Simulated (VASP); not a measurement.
Here is a VASP 6.6.1 calculation.

File INCAR:

```
PREC     = Accurate       # precision mode
ENCUT    = 520            # plane-wave cutoff, eV
EDIFF    = 1E-6           # SCF threshold, eV
ISMEAR   = -1             # smearing method
SIGMA    = 0.1            # smearing width, eV
LREAL    = False          # projectors in reciprocal space
LASPH    = True           # aspherical terms in the spheres
NELM     = 60             # most SCF steps
ALGO     = Normal         # electronic algorithm
ISIF     = 2              # what is computed and relaxed
LWAVE    = False          # write WAVECAR
LCHARG   = True           # write CHGCAR
GGA      = PS             # functional
LELF     = True           # ELF
LVHAR    = True         
NBANDS   = 24             # bands
```

KPOINTS

```
regular mesh
0
Gamma
  8 8 6
```

Contents of POSCAR:

```
BaCuGe
1.0
    4.1625379972      0.0000000000      0.0000000000
   -2.0812689986      3.6048649398      0.0000000000
    0.0000000000      0.0000000000      4.9599665270
Ba Cu Ge
1 1 1
Direct
    0.0000000000      0.0000000000      0.0000000000
    0.3333333333      0.6666666667      0.5000000000
    0.6666666667      0.3333333333      0.5000000000
```

Potentials or basis: VASP PAW PBE potentials, release 64 (Ba_sv, Cu, Ge_d).

Command:

```sh
$ cat potpaw_PBE.64/Ba_sv/POTCAR potpaw_PBE.64/Cu/POTCAR potpaw_PBE.64/Ge_d/POTCAR > POTCAR
$ mpirun -np 1 vasp_std > vasp.out
```

(1) Estimate the band gap on the k mesh.

(2) What does it give for the pressure?

## Answers

(1) zero (an odd number of electrons rules out a gap without spin polarisation).

(2) 0.9 GPa.

Caveat: the PAW data sets were made with another functional, which shifts forces and pressure a little; spin-orbit coupling is left out, which moves the levels of the heavy elements.

Cost: the PBEsol single point behind this (3 atoms in its input) took 86 s on one MPI rank of Intel Xeon Platinum 8375C (Ice Lake). The host was shared, so the time is rough.
